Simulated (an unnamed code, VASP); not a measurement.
# AlAs in two plane-wave programs, part 2 of 3

Aim: how closely do two programs agree when they are given the same cell, functional and k mesh? Of the first pair: The structure shown comes from an earlier run, which isn't shown and may have moved the atoms alone.

VASP 6.6.1 and the unnamed code.

So far: Starting point; the unnamed code: elastic constants, LDA.

### Step 3. VASP: elastic constants, LDA

Level of this step: LDA; plane waves and PAW (Al, As) (VASP).

The same cell, functional (in two slightly different forms) and mesh now go to VASP, with its own data sets.

Lines of VASP's logs that name or quote its potential files are left out.

File INCAR:

```
SYSTEM = AlAs
PREC = Accurate
ENCUT = 500
EDIFF = 1E-08
NELM = 120
ISMEAR = 0
SIGMA = 0.01
LREAL = .FALSE.
ALGO = Normal
GGA = PW92
NBANDS = 10
LORBIT = 11
LWAVE = .FALSE.
LCHARG = .FALSE.
ISIF = 3
IBRION = 6
NFREE = 2
POTIM = 0.015
NSW = 1
LASPH = .TRUE.
GGA_COMPAT = .FALSE.
EFERMI = MIDGAP
KPAR = 2
```

File POSCAR:

```
AlAs
1.0
    0.0000000000      2.8120940374      2.8120940374
    2.8120940374      0.0000000000      2.8120940374
    2.8120940374      2.8120940374      0.0000000000
Al As
1 1
Direct
    0.0000000000      0.0000000000      0.0000000000
    0.2500000000      0.2500000000      0.2500000000
```

File KPOINTS:

```
Automatic mesh
0
Gamma
8 8 8
0 0 0
```

Potentials, in the order of the species: Al and As (LDA family, release 64).

Started as:

```bash
$ mpirun -np 2 vasp_std
```

Output:

```text
[banner, memory and clock lines left out]
running    2 mpi-ranks, on    1 nodes
 distrk:  each k-point on    1 cores,    2 groups
 distr:  one band on    1 cores,    1 groups

 POSCAR found type information on POSCAR AlAs
 POSCAR found :  2 types and       2 ions
|                                                                             |
|               ----> ADVICE to this user running VASP <----                  |
|                                                                             |
|     You enforced a specific xc type in the INCAR file but a different       |
|     [... a line on the potential file left out ...]
|     I HOPE YOU KNOW WHAT YOU ARE DOING!                                     |
|                                                                             |

 LDA part: xc-table for (Slater(with rela. corr.)+PW92), standard interpolation
 POSCAR, INCAR and KPOINTS ok, starting setup
 FFT: planning ... GRIDC
 FFT: planning ... GRID_SOFT
 FFT: planning ... GRID
 WAVECAR not read
 entering main loop
       N       E                     dE             d eps       ncg     rms          rms(c)
DAV:   1     0.127013510043E+02    0.12701E+02   -0.29444E+03   580   0.577E+02
DAV:   2    -0.992370873855E+01   -0.22625E+02   -0.22100E+02   774   0.920E+01
DAV:   3    -0.108262527673E+02   -0.90254E+00   -0.90111E+00   698   0.189E+01
DAV:   4    -0.108330344931E+02   -0.67817E-02   -0.67814E-02   716   0.195E+00
DAV:   5    -0.108331164888E+02   -0.81996E-04   -0.81995E-04   694   0.194E-01    0.342E+00
DAV:   6    -0.105706096653E+02    0.26251E+00   -0.42983E-01   622   0.255E+00    0.193E+00
DAV:   7    -0.105117583518E+02    0.58851E-01   -0.19714E-01   710   0.182E+00    0.670E-01
DAV:   8    -0.105082163446E+02    0.35420E-02   -0.13738E-02   622   0.578E-01    0.910E-02
DAV:   9    -0.105081804986E+02    0.35846E-04   -0.72569E-04   650   0.148E-01    0.414E-02
DAV:  10    -0.105081918828E+02   -0.11384E-04   -0.34709E-05   644   0.323E-02    0.112E-02
DAV:  11    -0.105081931382E+02   -0.12554E-05   -0.25103E-06   700   0.932E-03    0.624E-03
DAV:  12    -0.105081927991E+02    0.33907E-06   -0.15383E-06   626   0.505E-03    0.132E-03
DAV:  13    -0.105081928012E+02   -0.21382E-08   -0.43497E-08   670   0.139E-03
   1 F= -.10508193E+02 E0= -.10508193E+02  d E =0.000000E+00
[... from here on, the cycles between the ionic steps are left out ...]
   2 F= -.10506795E+02 E0= -.10506795E+02  d E =0.000000E+00
   3 F= -.10502421E+02 E0= -.10502421E+02  d E =0.000000E+00
   8 F= -.10505684E+02 E0= -.10505684E+02  d E =0.000000E+00
   9 F= -.10505684E+02 E0= -.10505684E+02  d E =0.000000E+00
  10 F= -.10505684E+02 E0= -.10505684E+02  d E =0.000000E+00
  11 F= -.10505684E+02 E0= -.10505684E+02  d E =0.000000E+00
  12 F= -.10505684E+02 E0= -.10505684E+02  d E =0.000000E+00
  13 F= -.10505684E+02 E0= -.10505684E+02  d E =0.000000E+00
  14 F= -.10507119E+02 E0= -.10507119E+02  d E =0.000000E+00
  15 F= -.10507119E+02 E0= -.10507119E+02  d E =0.000000E+00
  16 F= -.10507118E+02 E0= -.10507118E+02  d E =0.000000E+00
 Finite differences progress:
  Degree of freedom:   8/  8
  Displacement:        1/  2
  Total:              15/ 16
 bond charge predicted
       N       E                     dE             d eps       ncg     rms          rms(c)
DAV:   1    -0.105066874101E+02    0.43081E-03   -0.32617E-01  1938   0.287E+00    0.151E-01
DAV:   2    -0.105072629617E+02   -0.57555E-03   -0.93110E-03  2128   0.592E-01    0.717E-02
DAV:   3    -0.105071210139E+02    0.14195E-03   -0.30595E-04  2192   0.989E-02    0.181E-02
DAV:   4    -0.105071192645E+02    0.17494E-05   -0.29805E-05  2158   0.335E-02    0.585E-03
DAV:   5    -0.105071181982E+02    0.10663E-05   -0.35314E-06  2110   0.106E-02    0.852E-04
DAV:   6    -0.105071182328E+02   -0.34614E-07   -0.36247E-07  2170   0.353E-03    0.537E-04
DAV:   7    -0.105071182318E+02    0.95622E-09   -0.49606E-09  1256   0.449E-04
  17 F= -.10507118E+02 E0= -.10507118E+02  d E =0.000000E+00
 Finite differences progress:
  Degree of freedom:   8/  8
  Displacement:        2/  2
  Total:              16/ 16
```

From OUTCAR (step 3):

```text
ion  position               nearest neighbor table
   1  0.000  0.000  0.000-   2 2.44   2 2.44   2 2.44   2 2.44
   2  0.250  0.250  0.250-   1 2.44   1 2.44   1 2.44   1 2.44

  LATTYP: Found a face centered cubic cell.
 ALAT       =     5.6241880748

 Subroutine GETGRP returns: Found 24 space group operations
 (whereof 24 operations were pure point group operations)

The static configuration has the point symmetry T_d .

 Found     29 irreducible k-points:

   k-points           NKPTS =     29   k-points in BZ     NKDIM =     29   number of bands    NBANDS=     10

   dimension x,y,z NGX =    30 NGY =   30 NGZ =   30
   dimension x,y,z NGXF=    60 NGYF=   60 NGZF=   60

   ENCUT  =  500.0 eV  36.75 Ry    6.06 a.u.   7.25  7.25  7.25*2*pi/ulx,y,z

   NELECT =       8.0000    total number of electrons

 k-points in reciprocal lattice and weights: Automatic mesh
   0.00000000  0.00000000  0.00000000       0.002
   0.12500000  0.00000000  0.00000000       0.016
   0.25000000  0.00000000  0.00000000       0.016
   0.37500000  0.00000000  0.00000000       0.016
   0.50000000  0.00000000  0.00000000       0.008
   0.12500000  0.12500000  0.00000000       0.012
   0.25000000  0.12500000  0.00000000       0.047
   0.37500000  0.12500000  0.00000000       0.047
   0.50000000  0.12500000  0.00000000       0.047
[...]
-0.37500000  0.50000000  0.12500000       0.023
  -0.25000000  0.50000000  0.25000000       0.012

 average (electrostatic) potential at core
       1 -74.1945       2 -52.8341

 E-fermi :   4.6304

 k-point     1 :       0.0000    0.0000    0.0000
  band No.  band energies     occupation
      1      -8.0482      2.00000
      2       3.9141      2.00000
      3       3.9565      2.00000
      4       3.9977      2.00000
      5       5.9931      0.00000
      6       8.2183      0.00000
      7       8.2371      0.00000
      8       8.2574      0.00000
      9      12.6936      0.00000
    ...

 k-point     2 :       0.1250    0.0000    0.0000
  band No.  band energies     occupation
      1      -7.8915      2.00000
      2       2.4780      2.00000
      3       3.7770      2.00000
      4       3.8311      2.00000
      5       6.7466      0.00000
      6       8.5049      0.00000
      7       8.5364      0.00000
      8       8.6455      0.00000
      9      12.3807      0.00000
    ...

 k-point     3 :       0.2500    0.0000    0.0000
  band No.  band energies     occupation
      1      -7.4556      2.00000
      2       0.4863      2.00000
      3       3.4513      2.00000
      4       3.5047      2.00000
      5       6.5498      0.00000
      6       8.8404      0.00000
      7       8.8980      0.00000
      8      10.3942      0.00000
      9      12.2481      0.00000
    ...

  Total        0.1438886      0.1467591      0.1467591      0.0000000      0.1252787      0.0000000
  in kB        5.1834344      5.2868401      5.2868401      0.0000000      4.5130309      0.0000000
  external PRESSURE =       5.2523715 kB  Pullay stress =       0.0000000 kB

  energy-cutoff  :      500.00
  volume of cell :       44.48
      direct lattice vectors                 reciprocal lattice vectors
     0.000000000  2.812094037  2.812094037    -0.177803442  0.177803442  0.177803442
     2.812094037  0.000000000  2.812094037     0.177803442 -0.177803442  0.177803442
     2.812094037  2.812094037  0.000000000     0.177803442  0.177803442 -0.177803442

 POSITION                                       TOTAL-FORCE (eV/Angst)
 -----------------------------------------------------------------------------------
      0.00000      0.00000      0.00000        -0.143220      0.000000      0.000000
      1.39105      1.40605      1.40605         0.143220     -0.000000     -0.000000
 -----------------------------------------------------------------------------------
    total drift:                                0.000044      0.000000      0.000000

  FREE ENERGIE OF THE ION-ELECTRON SYSTEM (eV)
  ---------------------------------------------------
  free  energy   TOTEN  =       -10.5071182318 eV

  energy  without entropy=      -10.5071182318  energy(sigma->0) =      -10.50711823

  SYMMETRIZED ELASTIC MODULI (kBar)
 Direction    XX          YY          ZZ          XY          YZ          ZX
 --------------------------------------------------------------------------------
 XX        1142.0338    590.4797    590.4797      0.0000     -0.0000     -0.0000
 YY         590.4797   1142.0338    590.4797      0.0000      0.0000      0.0000
 ZZ         590.4797    590.4797   1142.0338      0.0000      0.0000     -0.0000
 XY           0.0000      0.0000      0.0000    803.6617      0.0000      0.0000
 YZ          -0.0000      0.0000      0.0000      0.0000    803.6617      0.0000
 ZX          -0.0000      0.0000     -0.0000      0.0000      0.0000    803.6617
 --------------------------------------------------------------------------------

 Eigenvectors and eigenvalues of the dynamical matrix
 ----------------------------------------------------

   1 f  =   10.844730 THz    68.139447 2PiTHz  361.741247 cm-1    44.850178 meV
             X         Y         Z           dx          dy          dz
      0.000000  0.000000  0.000000     0.000000    0.857416    0.000000
      1.406047  1.406047  1.406047     0.000000   -0.514625    0.000000

   2 f  =   10.844730 THz    68.139447 2PiTHz  361.741247 cm-1    44.850178 meV
             X         Y         Z           dx          dy          dz
      0.000000  0.000000  0.000000     0.857416    0.000000    0.000000
      1.406047  1.406047  1.406047    -0.514625    0.000000    0.000000

   3 f  =   10.844730 THz    68.139447 2PiTHz  361.741247 cm-1    44.850178 meV
             X         Y         Z           dx          dy          dz
      0.000000  0.000000  0.000000     0.000000    0.000000    0.857416
      1.406047  1.406047  1.406047     0.000000    0.000000   -0.514625

   4 f/i=    0.000825 THz     0.005183 2PiTHz    0.027516 cm-1     0.003411 meV
             X         Y         Z           dx          dy          dz
      0.000000  0.000000  0.000000    -0.514625    0.000000    0.000000
      1.406047  1.406047  1.406047    -0.857416    0.000000    0.000000

   5 f/i=    0.000825 THz     0.005183 2PiTHz    0.027516 cm-1     0.003411 meV
             X         Y         Z           dx          dy          dz
      0.000000  0.000000  0.000000     0.000000   -0.514625    0.000000
      1.406047  1.406047  1.406047     0.000000   -0.857416    0.000000

   6 f/i=    0.000825 THz     0.005183 2PiTHz    0.027516 cm-1     0.003411 meV
             X         Y         Z           dx          dy          dz
      0.000000  0.000000  0.000000     0.000000    0.000000   -0.514625
      1.406047  1.406047  1.406047     0.000000    0.000000   -0.857416

 ELASTIC MODULI CONTR FROM IONIC RELAXATION (kBar)
 Direction    XX          YY          ZZ          XY          YZ          ZX
 --------------------------------------------------------------------------------
 XX          -0.0000      0.0000      0.0000      0.0000     -0.0000     -0.0000
 YY           0.0000     -0.0000     -0.0000     -0.0000      0.0000      0.0000
 ZZ           0.0000     -0.0000     -0.0000     -0.0000      0.0000      0.0000
 XY           0.0000     -0.0000     -0.0000   -263.0180      0.0000      0.0000
 YZ          -0.0000      0.0000      0.0000      0.0000   -263.0180     -0.0000
 ZX          -0.0000      0.0000      0.0000      0.0000     -0.0000   -263.0180
 --------------------------------------------------------------------------------

 TOTAL ELASTIC MODULI (kBar)
 Direction    XX          YY          ZZ          XY          YZ          ZX
 --------------------------------------------------------------------------------
 XX        1142.0338    590.4797    590.4797      0.0000     -0.0000     -0.0000
 YY         590.4797   1142.0338    590.4797      0.0000      0.0000      0.0000
 ZZ         590.4797    590.4797   1142.0338      0.0000      0.0000     -0.0000
 XY           0.0000      0.0000      0.0000    540.6437      0.0000      0.0000
 YZ          -0.0000      0.0000      0.0000      0.0000    540.6437     -0.0000
 ZX          -0.0000      0.0000     -0.0000      0.0000     -0.0000    540.6437
 --------------------------------------------------------------------------------

 total charge
# of ion       s       p       d       tot
------------------------------------------
    1        0.412   0.382   0.000   0.794
    2        1.202   1.706   0.025   2.932
--------------------------------------------------
tot          1.614   2.087   0.025   3.727

[... 3 further parts left out ...]
```

CONTCAR:

```
AlAs
   1.00000000000000
     0.0000000000000000    2.8120940374000001    2.8120940374000001
     2.8120940374000001    0.0000000000000000    2.8120940374000001
     2.8120940374000001    2.8120940374000001    0.0000000000000000
  Al              As
     1     1
Direct
     0.0000000000000000    0.0000000000000000    0.0000000000000000
     0.2526670516349213    0.2473329483650788    0.2473329483650788
```

Levels, forces or a CONTCAR printed for this step are those of its last displaced cell, not of the structure at rest.

### Step 4. Side by side

Known differences besides the potentials themselves: fixed occupations in the unnamed code, narrow Gaussian smearing in VASP; the data sets hold 18 valence electrons in the unnamed code (on norm-conserving files, of PseudoDojo where its log says so) and 8 in VASP; the cutoff is 925.187 eV in the unnamed code and 500 eV in VASP; VASP's log shows a relativistic correction to its local exchange, the unnamed code's none; VASP takes each elastic constant from one size of strain, the unnamed code from those that its log lists; the unnamed code's log warns that its cutoff lies below the recommended one. Total energies have different zeros and are not compared.

Compared:

```csv
quantity,unnamed code,VASP,difference
C11 (GPa),114.3,114.2,+0.13 %
C22 (GPa),114.3,114.2,+0.13 %
C33 (GPa),114.3,114.2,+0.13 %
C12 (GPa),56.8,59.0,-3.75 %
C13 (GPa),56.8,59.0,-3.75 %
C23 (GPa),56.8,59.0,-3.75 %
C44 (GPa),54.9,54.1,+1.48 %
C55 (GPa),54.9,54.1,+1.48 %
C66 (GPa),54.9,54.1,+1.48 %
```

(Continued in part 3 of 3.)

[Lines on the potential files, build, host, timing and source positions are cut from VASP's logs without a mark.]

[Logs are printed without paths, hosts, clocks, repeated set-up lines and the standing remarks that a program may print on its own settings, such as how far it seeks lower states.]

[Hosts, paths, dates, database ids (printed as entryN), source tags and the programs' standing remarks are cut or masked in the printed files.]

[VASP runs that did not converge can be left out without a line of their own.]
